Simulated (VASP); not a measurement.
# InF3 (R-3c) in VASP: further runs, part 2 of 2

VASP 6.6.1. The steps go on from the part before.

### 3 Single point, r2SCAN (15.62 Å³/atom)

This run uses another cell than the first one, of 15.62 Å³/atom.

File POSCAR:

```
InF3
1.0
    2.7316645650      1.5771272719      4.8349815539
   -2.7316645650      1.5771272719      4.8349815539
    0.0000000000     -3.1542545439      4.8349815539
In F
2 6
Direct
    0.0000000000      0.0000000000      0.0000000000
    0.5000000000      0.5000000000      0.5000000000
    0.8616710931      0.6383289069      0.2500000000
    0.2500000000      0.8616710931      0.6383289069
    0.6383289069      0.2500000000      0.8616710931
    0.1383289069      0.3616710931      0.7500000000
    0.7500000000      0.1383289069      0.3616710931
    0.3616710931      0.7500000000      0.1383289069
```

File INCAR.step1:

```
SYSTEM = InF3
PREC     = Accurate       ! precision mode
ENCUT    = 520            ! plane-wave cutoff, eV
ISMEAR   = 0              ! smearing method
SIGMA    = 0.02           ! smearing width, eV
LREAL    = .FALSE.        ! projectors in reciprocal space
LASPH    = .TRUE.         ! aspherical terms in the spheres
NELM     = 80             ! most SCF steps
NBANDS   = 44             ! bands
GGA      = PE             ! functional
ALGO     = Normal         ! electronic algorithm
EDIFF    = 1E-4           ! SCF threshold, eV
LWAVE    = .TRUE.         ! write WAVECAR
LCHARG   = .FALSE.        ! write CHGCAR
```

File INCAR.step2:

```
SYSTEM = InF3
PREC     = Accurate       ! precision mode
ENCUT    = 520            ! plane-wave cutoff, eV
EDIFF    = 1E-6           ! SCF threshold, eV
ISMEAR   = 0              ! smearing method
SIGMA    = 0.02           ! smearing width, eV
LREAL    = .FALSE.        ! projectors in reciprocal space
LASPH    = .TRUE.         ! aspherical terms in the spheres
NELM     = 80             ! most SCF steps
ALGO     = Normal         ! electronic algorithm
ISIF     = 2              ! what is computed and relaxed
LWAVE    = .FALSE.        ! write WAVECAR
LCHARG   = .TRUE.         ! write CHGCAR
METAGGA  = R2SCAN         ! meta-GGA
LMIXTAU  = .TRUE.       
LELF     = .TRUE.         ! ELF
LVHAR    = .TRUE.       
NBANDS   = 44             ! bands
ISTART   = 1
```

File KPOINTS:

```
regular mesh
0
G
  6 6 6
  0 0 0
```

Potentials or basis: VASP PAW PBE potentials, release 64 (In_d, F).

Run with:

```
$ cat potpaw_PBE.64/In_d/POTCAR potpaw_PBE.64/F/POTCAR > POTCAR
$ cp INCAR.step1 INCAR
$ mpirun -np 1 vasp_std > vasp.out
$ cp INCAR.step2 INCAR
$ mpirun -np 1 vasp_std > vasp.out
```

OUTCAR:

```text
SYSTEM = InF3
   PREC = Accurate
   ENCUT = 520
   EDIFF = 1E-6
   ISMEAR = 0
   LREAL = .FALSE.
   LASPH = .TRUE.
   NELM = 80
   ISIF = 2
   METAGGA = R2SCAN
   ISTART = 1

 ion  position               nearest neighbor table
   1  0.000  0.000  0.000-   3 2.08   6 2.08   5 2.08   8 2.08   7 2.08   4 2.08   2 3.97   2 3.97
                             2 3.97   2 3.97   2 3.97   2 3.97
   2  0.500  0.500  0.500-   3 2.08   6 2.08   4 2.08   7 2.08   5 2.08   8 2.08   1 3.97   1 3.97
                             1 3.97   1 3.97   1 3.97   1 3.97
   3  0.862  0.638  0.250-   1 2.08   2 2.08
   4  0.250  0.862  0.638-   2 2.08   1 2.08
   5  0.638  0.250  0.862-   1 2.08   2 2.08
[... 1347 lines left out ...]
  in kB        0.0716311      0.0716311     -0.3982851     -0.0000000      0.0000000      0.0000000
  external PRESSURE =      -0.0850077 kB  Pullay stress =       0.0000000 kB

 VOLUME and BASIS-vectors are now :
 -----------------------------------------------------------------------------
  energy-cutoff  :      520.00
  volume of cell :      124.98
      direct lattice vectors                 reciprocal lattice vectors
     2.731664565  1.577127272  4.834981554     0.183038579  0.105677373  0.068942007
    -2.731664565  1.577127272  4.834981554    -0.183038579  0.105677373  0.068942007
     0.000000000 -3.154254544  4.834981554     0.000000000 -0.211354746  0.068942007

 POSITION                                       TOTAL-FORCE (eV/Angst)
 -----------------------------------------------------------------------------------
      0.00000      0.00000      0.00000        -0.000000      0.000000     -0.000000
      0.00000     -0.00000      7.25247        -0.000000      0.000000     -0.000000
      0.61010      1.57713      8.46122         0.048108      0.000000      0.000000
     -1.67088     -0.26021      8.46122        -0.024054      0.041663     -0.000000
      1.06078     -1.31692      8.46122        -0.024054     -0.041663     -0.000000
     -0.61010     -1.57713      6.04373        -0.048108      0.000000      0.000000
      1.67088      0.26021      6.04373         0.024054     -0.041663     -0.000000
     -1.06078      1.31692      6.04373         0.024054      0.041663     -0.000000
 -----------------------------------------------------------------------------------
    total drift:                               -0.000000     -0.000000      0.000000

  FREE ENERGIE OF THE ION-ELECTRON SYSTEM (eV)
  ---------------------------------------------------
  free  energy   TOTEN  =       -85.9825356147 eV

  energy  without entropy=      -85.9825356147  energy(sigma->0) =      -85.98253561
```

OUTCAR.step1:

```text
SYSTEM = InF3
   PREC = Accurate
   ENCUT = 520
   ISMEAR = 0
   LREAL = .FALSE.
   LASPH = .TRUE.
   NELM = 80
[... 1377 lines left out ...]
     -0.61010     -1.57713      6.04373        -0.202567      0.000000      0.000000
      1.67088      0.26021      6.04373         0.101283     -0.175428      0.000000
     -1.06078      1.31692      6.04373         0.101283      0.175428      0.000000
 -----------------------------------------------------------------------------------
    total drift:                               -0.000000     -0.000000      0.000000

  FREE ENERGIE OF THE ION-ELECTRON SYSTEM (eV)
  ---------------------------------------------------
  free  energy   TOTEN  =       -35.9130248244 eV

  energy  without entropy=      -35.9130248244  energy(sigma->0) =      -35.91302482
```

OSZICAR.step1:

```text
N       E                     dE             d eps       ncg     rms          rms(c)
DAV:   1     0.975882664335E+03    0.97588E+03   -0.33577E+04  2860   0.190E+03
DAV:   2     0.109482470238E+03   -0.86640E+03   -0.81628E+03  3204   0.546E+02
DAV:   3    -0.324733327884E+02   -0.14196E+03   -0.13945E+03  2936   0.227E+02
DAV:   4    -0.403072630110E+02   -0.78339E+01   -0.77547E+01  3520   0.583E+01
DAV:   5    -0.406055137982E+02   -0.29825E+00   -0.29790E+00  3768   0.115E+01    0.163E+01
DAV:   6    -0.359625482961E+02    0.46430E+01   -0.14881E+01  4296   0.461E+01    0.107E+01
DAV:   7    -0.359426978553E+02    0.19850E-01   -0.96399E-01  3072   0.596E+00    0.329E+00
DAV:   8    -0.359138369594E+02    0.28861E-01   -0.66832E-02  4128   0.224E+00    0.128E+00
DAV:   9    -0.359117158996E+02    0.21211E-02   -0.30297E-02  4216   0.205E+00    0.142E-01
DAV:  10    -0.359129615489E+02   -0.12456E-02   -0.53585E-03  3396   0.545E-01    0.152E-01
DAV:  11    -0.359130248244E+02   -0.63276E-04   -0.15446E-04  2452   0.118E-01
   1 F= -.35913025E+02 E0= -.35913025E+02  d E =-.598055E-30
```

It took 9.7 min on 1 thread of Intel Xeon 6975P-C (Granite Rapids), shared host; peak memory 0.43 GiB.

What came out:

```yaml
Free_energy: -85.9825 eV
Pressure: 0.0 GPa
Largest_force: 0.048 eV/Å
Band_gap_on_the_k_mesh: 5.08 eV (least direct gap 5.14 eV)
```

Forces on the atoms (eV/Å):
```
In   0.000  0.000  0.000
In   0.000  0.000  0.000
F    0.048  0.000  0.000
F   -0.024  0.042  0.000
F   -0.024 -0.042  0.000
F   -0.048  0.000  0.000
F    0.024 -0.042  0.000
F    0.024  0.042  0.000
```

Caveat: the PAW data sets were made with another functional, which shifts forces and pressure a little; spin-orbit coupling is left out, which moves the levels of the heavy elements. A k mesh can miss the band edges.

### 4 Single point, r2SCAN (16.21 Å³/atom)

This run uses another cell than the first one, of 16.21 Å³/atom.

File POSCAR:

```
InF3
1.0
    2.7869693751      1.6090575189      4.8202768967
   -2.7869693751      1.6090575189      4.8202768967
    0.0000000000     -3.2181150379      4.8202768967
In F
2 6
Direct
    0.0000000000      0.0000000000      0.0000000000
    0.5000000000      0.5000000000      0.5000000000
    0.8460533858      0.6539466142      0.2500000000
    0.2500000000      0.8460533858      0.6539466142
    0.6539466142      0.2500000000      0.8460533858
    0.1539466142      0.3460533858      0.7500000000
    0.7500000000      0.1539466142      0.3460533858
    0.3460533858      0.7500000000      0.1539466142
```

File INCAR.step1:

```
SYSTEM = InF3
  PREC = Accurate
  ENCUT = 520
  ISMEAR = 0
  SIGMA = 0.02
  LREAL = .FALSE.
  LASPH = .TRUE.
  NELM = 60
  NBANDS = 44
  GGA = PE
  ALGO = Normal
  EDIFF = 1E-4
  LWAVE = .TRUE.
  LCHARG = .FALSE.
```

File INCAR.step2:

```
SYSTEM = InF3
  PREC = Accurate
  ENCUT = 520
  EDIFF = 1E-6
  ISMEAR = 0
  SIGMA = 0.02
  LREAL = .FALSE.
  LASPH = .TRUE.
  NELM = 60
  ALGO = Normal
  ISIF = 2
  LWAVE = .FALSE.
  LCHARG = .FALSE.
  METAGGA = R2SCAN
  LMIXTAU = .TRUE.
  NBANDS = 44
  ISTART = 1
```

File KPOINTS:

```
Automatic mesh
0
G
  6 6 6
  0 0 0
```

Potentials or basis: VASP PAW PBE potentials, release 64 (In_d, F).

Run with:

```
$ cat potpaw_PBE.64/In_d/POTCAR potpaw_PBE.64/F/POTCAR > POTCAR
$ cp INCAR.step1 INCAR
$ mpirun -np 1 vasp_std > vasp.out
$ cp INCAR.step2 INCAR
$ mpirun -np 1 vasp_std > vasp.out
```

OUTCAR:

```text
SYSTEM = InF3
   PREC = Accurate
   ENCUT = 520
   EDIFF = 1E-6
   ISMEAR = 0
   LREAL = .FALSE.
   LASPH = .TRUE.
   NELM = 60
   ISIF = 2
   METAGGA = R2SCAN
   ISTART = 1

 ion  position               nearest neighbor table
   1  0.000  0.000  0.000-   3 2.08   6 2.08   5 2.08   8 2.08   7 2.08   4 2.08   2 4.02   2 4.02
                             2 4.02   2 4.02   2 4.02   2 4.02
   2  0.500  0.500  0.500-   3 2.08   6 2.08   4 2.08   7 2.08   5 2.08   8 2.08   1 4.02   1 4.02
                             1 4.02   1 4.02   1 4.02   1 4.02
   3  0.846  0.654  0.250-   1 2.08   2 2.08
   4  0.250  0.846  0.654-   2 2.08   1 2.08
   5  0.654  0.250  0.846-   1 2.08   2 2.08
   6  0.154  0.346  0.750-   1 2.08   2 2.08
   7  0.750  0.154  0.346-   2 2.08   1 2.08
   8  0.346  0.750  0.154-   1 2.08   2 2.08

  LATTYP: Found a trigonal (rhomboedric) cell.
 ALAT       =     5.7958031159
 COS(alpha) =     0.5375474905

  Lattice vectors:

 A1 = (   2.7869693751,   1.6090575189,   4.8202768967)
 A2 = (  -2.7869693751,   1.6090575189,   4.8202768967)
 A3 = (   0.0000000000,  -3.2181150379,   4.8202768967)

Analysis of symmetry for initial positions (statically):
=====================================================================
 Subroutine PRICEL returns:
 Original cell was already a primitive cell.

 Routine SETGRP: Setting up the symmetry group for a
 trigonal (rhombohedral) supercell.

 Subroutine GETGRP returns: Found 12 space group operations
 (whereof  6 operations were pure point group operations)
 out of a pool of 12 trial point group operations.

The static configuration has the point symmetry S_6 .
 The point group associated with its full space group is D_3d.

Analysis of symmetry for dynamics (positions and initial velocities):
=====================================================================
 Subroutine PRICEL returns:
 Original cell was already a primitive cell.

 Routine SETGRP: Setting up the symmetry group for a
 trigonal (rhombohedral) supercell.

 Subroutine GETGRP returns: Found 12 space group operations
 (whereof  6 operations were pure point group operations)
 out of a pool of 12 trial point group operations.

The dynamic configuration has the point symmetry S_6 .
 The point group associated with its full space group is D_3d.

 Subroutine INISYM returns: Found 12 space group operations
 (whereof  6 operations are pure point group operations),
 and found     1 'primitive' translations

----------------------------------------------------------------------------------------

                                     Primitive cell

  volume of cell :     129.6961

  direct lattice vectors                    reciprocal lattice vectors
     2.786969375  1.609057519  4.820276897     0.179406349  0.103580304  0.069152321
    -2.786969375  1.609057519  4.820276897    -0.179406349  0.103580304  0.069152321
     0.000000000 -3.218115038  4.820276897     0.000000000 -0.207160608  0.069152321

  length of vectors
     5.795803116  5.795803116  5.795803116     0.218397712  0.218397712  0.218397712

  position of ions in fractional coordinates (direct lattice)
     0.000000000  0.000000000  0.000000000
     0.500000000  0.500000000  0.500000000
[... 50 lines left out ...]
  0.166667  0.166667 -0.000000      6.000000
  0.333333  0.166667  0.000000     12.000000
[... 16 lines left out ...]
  0.500000  0.500000  0.166667      6.000000
 -0.333333  0.500000  0.166667     12.000000
 [... further k-points ...]
   k-points           NKPTS =     32   k-points in BZ     NKDIM =     32   number of bands    NBANDS=     44
   number of dos      NEDOS =    301   number of ions     NIONS =      8
   total plane-waves  NPLWV = 110592
   dimension x,y,z NGX =    48 NGY =   48 NGZ =   48
   dimension x,y,z NGXF=    96 NGYF=   96 NGZF=   96
   ions per type =               2   6
   NGX,Y,Z   is equivalent  to a cutoff of  13.77, 13.77, 13.77 a.u.
   NGXF,Y,Z  is equivalent  to a cutoff of  27.54, 27.54, 27.54 a.u.
 SYSTEM =  InF3
   PREC   = accura    normal or accurate (medium, high low for compatibility)
   ISTART =      1    job   : 0-new  1-cont  2-samecut
   ICHARG =      0    charge: 1-file 2-atom 10-const
   ISPIN  =      1    spin polarized calculation?
   LNONCOLLINEAR =      F non collinear calculations
   LSORBIT =      F    spin-orbit coupling
   LASPH  =      T    aspherical Exc in radial PAW
   ENCUT  =  520.0 eV  38.22 Ry    6.18 a.u.  10.78 10.78 10.78*2*pi/ulx,y,z
   NELM   =     60;   NELMIN=  2; NELMDL=  0     # of ELM steps
   EDIFF  = 0.1E-05   stopping-criterion for ELM
   LREAL  =      F    real-space projection
   EDIFFG = 0.1E-04   stopping-criterion for IOM
   NSW    =      0    number of steps for IOM
   IBRION =     -1    ionic relax: 0-MD 1-quasi-New 2-CG
   NFREE  =      0    steps in history (QN), initial steepest desc. (CG)
   ISIF   =      2    stress and relaxation
   ISYM   =      2    0-nonsym 1-usesym 2-fastsym
   POTIM  = 0.5000    time-step for ionic-motion
   TEBEG  =    0.0;   TEEND  =   0.0 temperature during run
   PSTRESS=    0.0 pullay stress
   NELECT =      68.0000    total number of electrons
   NUPDOWN=      -1.0000    fix difference up-down
   EMIN   =  10.00;   EMAX   =-10.00  energy-range for DOS
   EFERMI =   0.00;   METHOD = LEGACY
   ISMEAR =     0;   SIGMA  =   0.02  broadening in eV -4-tet -1-fermi 0-gaus
   EFERMI_NEDOS =   21; number of points for ismear=-14 and -15
   IALGO  =     38    algorithm
   IMIX   =      4    mixing-type and parameters
     AMIX     =   0.40;   BMIX     =  1.00
     AMIX_MAG =   1.60;   BMIX_MAG =  1.00
  volume/ion in A,a.u.               =      16.21       109.40
  Fermi-wavevector in a.u.,A,eV,Ry     =   1.320086  2.494600 23.709870  1.742626
  Thomas-Fermi vector in A             =   2.449937
   LORBIT       =      0    0 simple, 1 ext, 2 COOP (PROOUT), +10 PAW based schemes
   METAGGA = R2SCAN    functional components
   LHFCALC =     F    Hartree Fock is set to
   AEXX    =    0.0000 exact exchange contribution
   IVDW    =     0    specifies the selected vdW correction
   LEPSILON=     F    determine dielectric tensor
   LRPA    =     F    only Hartree local field effects (RPA)
 non-spin polarized calculation
 Gauss-broadening in eV      SIGMA  =   0.02
  energy-cutoff  :      520.00
  volume of cell :      129.70
 maximum number of plane-waves:      3522
 NGX is ok and might be reduce to    48
   NGX = 21   NGY = 21   NGZ = 21

 number of electron      68.0000010 magnetization

 Free energy of the ion-electron system (eV)
  ---------------------------------------------------
  ext. energy  EPLUGINS =         0.00000000
  ---------------------------------------------------
  free energy    TOTEN  =       -85.96534834 eV

  energy without entropy =      -85.96534834  energy(sigma->0) =      -85.96534834

 E-fermi :  -2.3989     XC(G=0):  -9.1041

 val. band max:       -2.4819442406   @ k =   0.5000   0.5000   0.0000
 cond. band min:       2.5548918647   @ k =   0.0000   0.0000   0.0000
 fundamental gap:      5.0368361053
 Fermi energy:        -2.3989143907

 k-point     1 :       0.0000    0.0000    0.0000
  band No.  band energies     occupation
      1     -23.8220      2.00000
      2     -23.4515      2.00000
      3     -23.4515      2.00000
      4     -23.3369      2.00000
      5     -23.3214      2.00000
      6     -23.3214      2.00000
[... 1117 lines left out ...]
     43      12.9792      0.00000
     44      13.0599      0.00000

 [... further k-points ...]

------------------------ aborting loop because EDIFF is reached ----------------------------------------

  FORCE on cell =-STRESS in cart. coord.  units (eV):
  Direction    XX          YY          ZZ          XY          YZ          ZX
  --------------------------------------------------------------------------------------
  -------------------------------------------------------------------------------------
  Total       -0.3991232     -0.3991232     -0.4657960     -0.0000000      0.0000000      0.0000000
  in kB       -4.9304954     -4.9304954     -5.7541259     -0.0000000      0.0000000      0.0000000
  external PRESSURE =      -5.2050389 kB  Pullay stress =       0.0000000 kB

 VOLUME and BASIS-vectors are now :
 -----------------------------------------------------------------------------
  energy-cutoff  :      520.00
  volume of cell :      129.70
      direct lattice vectors                 reciprocal lattice vectors
     2.786969375  1.609057519  4.820276897     0.179406349  0.103580304  0.069152321
    -2.786969375  1.609057519  4.820276897    -0.179406349  0.103580304  0.069152321
     0.000000000 -3.218115038  4.820276897     0.000000000 -0.207160608  0.069152321

 POSITION                                       TOTAL-FORCE (eV/Angst)
 -----------------------------------------------------------------------------------
      0.00000      0.00000      0.00000         0.000000      0.000000      0.000000
      0.00000     -0.00000      7.23042         0.000000      0.000000      0.000000
      0.53540      1.60906      8.43548         0.032780      0.000000     -0.000000
     -1.66118     -0.34086      8.43548        -0.016390      0.028388      0.000000
      1.12579     -1.26820      8.43548        -0.016390     -0.028388      0.000000
     -0.53540     -1.60906      6.02535        -0.032780      0.000000     -0.000000
      1.66118      0.34086      6.02535         0.016390     -0.028388      0.000000
     -1.12579      1.26820      6.02535         0.016390      0.028388      0.000000
 -----------------------------------------------------------------------------------
    total drift:                               -0.000000     -0.000000      0.000000

  FREE ENERGIE OF THE ION-ELECTRON SYSTEM (eV)
  ---------------------------------------------------
  free  energy   TOTEN  =       -85.9653483387 eV

  energy  without entropy=      -85.9653483387  energy(sigma->0) =      -85.96534834
```

It took 12 min on 1 thread of Intel Xeon 6975P-C (Granite Rapids), shared host; peak memory 0.43 GiB.

Results:

```yaml
Free_energy: -85.9653 eV
Pressure: -0.5 GPa
Largest_force: 0.033 eV/Å
Band_gap_on_the_k_mesh: 5.04 eV (least direct gap 5.06 eV)
```

Forces on the atoms (eV/Å):
```
In   0.000  0.000  0.000
In   0.000  0.000  0.000
F    0.033  0.000  0.000
F   -0.016  0.028  0.000
F   -0.016 -0.028  0.000
F   -0.033  0.000  0.000
F    0.016 -0.028  0.000
F    0.016  0.028  0.000
```

Stress tensor (GPa, compression positive):
```
-0.49  0.00  0.00
 0.00 -0.49  0.00
 0.00  0.00 -0.58
```

Levels at points of the mesh, in eV from the valence-band top:
```csv
k point,band 32,band 33,band 34,band 35,band 36,band 37
"(0.00, 0.00, 0.00)",-0.04,-0.03,-0.03,5.04,11.03,11.85
"(0.50, 0.00, 0.00)",-0.23,-0.18,-0.18,7.65,7.65,11.96
"(0.50, 0.50, 0.00)",-0.27,-0.04,0.00,7.56,9.43,10.57
"(0.50, 0.50, 0.50)",-0.22,-0.22,-0.22,7.60,7.60,12.29
```

Caveat: the PAW data sets were made with another functional, which shifts forces and pressure a little; spin-orbit coupling is left out, which moves the levels of the heavy elements. A k mesh can miss the band edges.

### 5 The runs side by side

| cell | gap on the mesh (eV) | pressure (GPa) | largest force (eV/Å) |
| --- | --- | --- | --- |
| a = 5.760 Å, angles 55.6°, 8 atoms, atomic positions A | 5.11 | 0.4 | 0.05 |
| a = 5.773 Å, angles 56.5°, 8 atoms, atomic positions B | 5.08 | 0.0 | 0.05 |
| a = 5.796 Å, angles 57.5°, 8 atoms, atomic positions C | 5.04 | -0.5 | 0.03 |

Alike in all rows: task single point; level r2SCAN; potentials or basis VASP PAW PBE potentials, release 64 (In_d, F); no spin polarisation; k mesh 6 × 6 × 6; cutoff (eV) 520; smearing gaussian 0.02 eV.

Caveats: the PAW data sets were made with another functional, which shifts forces and pressure a little; spin-orbit coupling is left out, which moves the levels of the heavy elements.

Total energies depend on the potentials used, so only differences within one code and one set of settings carry meaning.
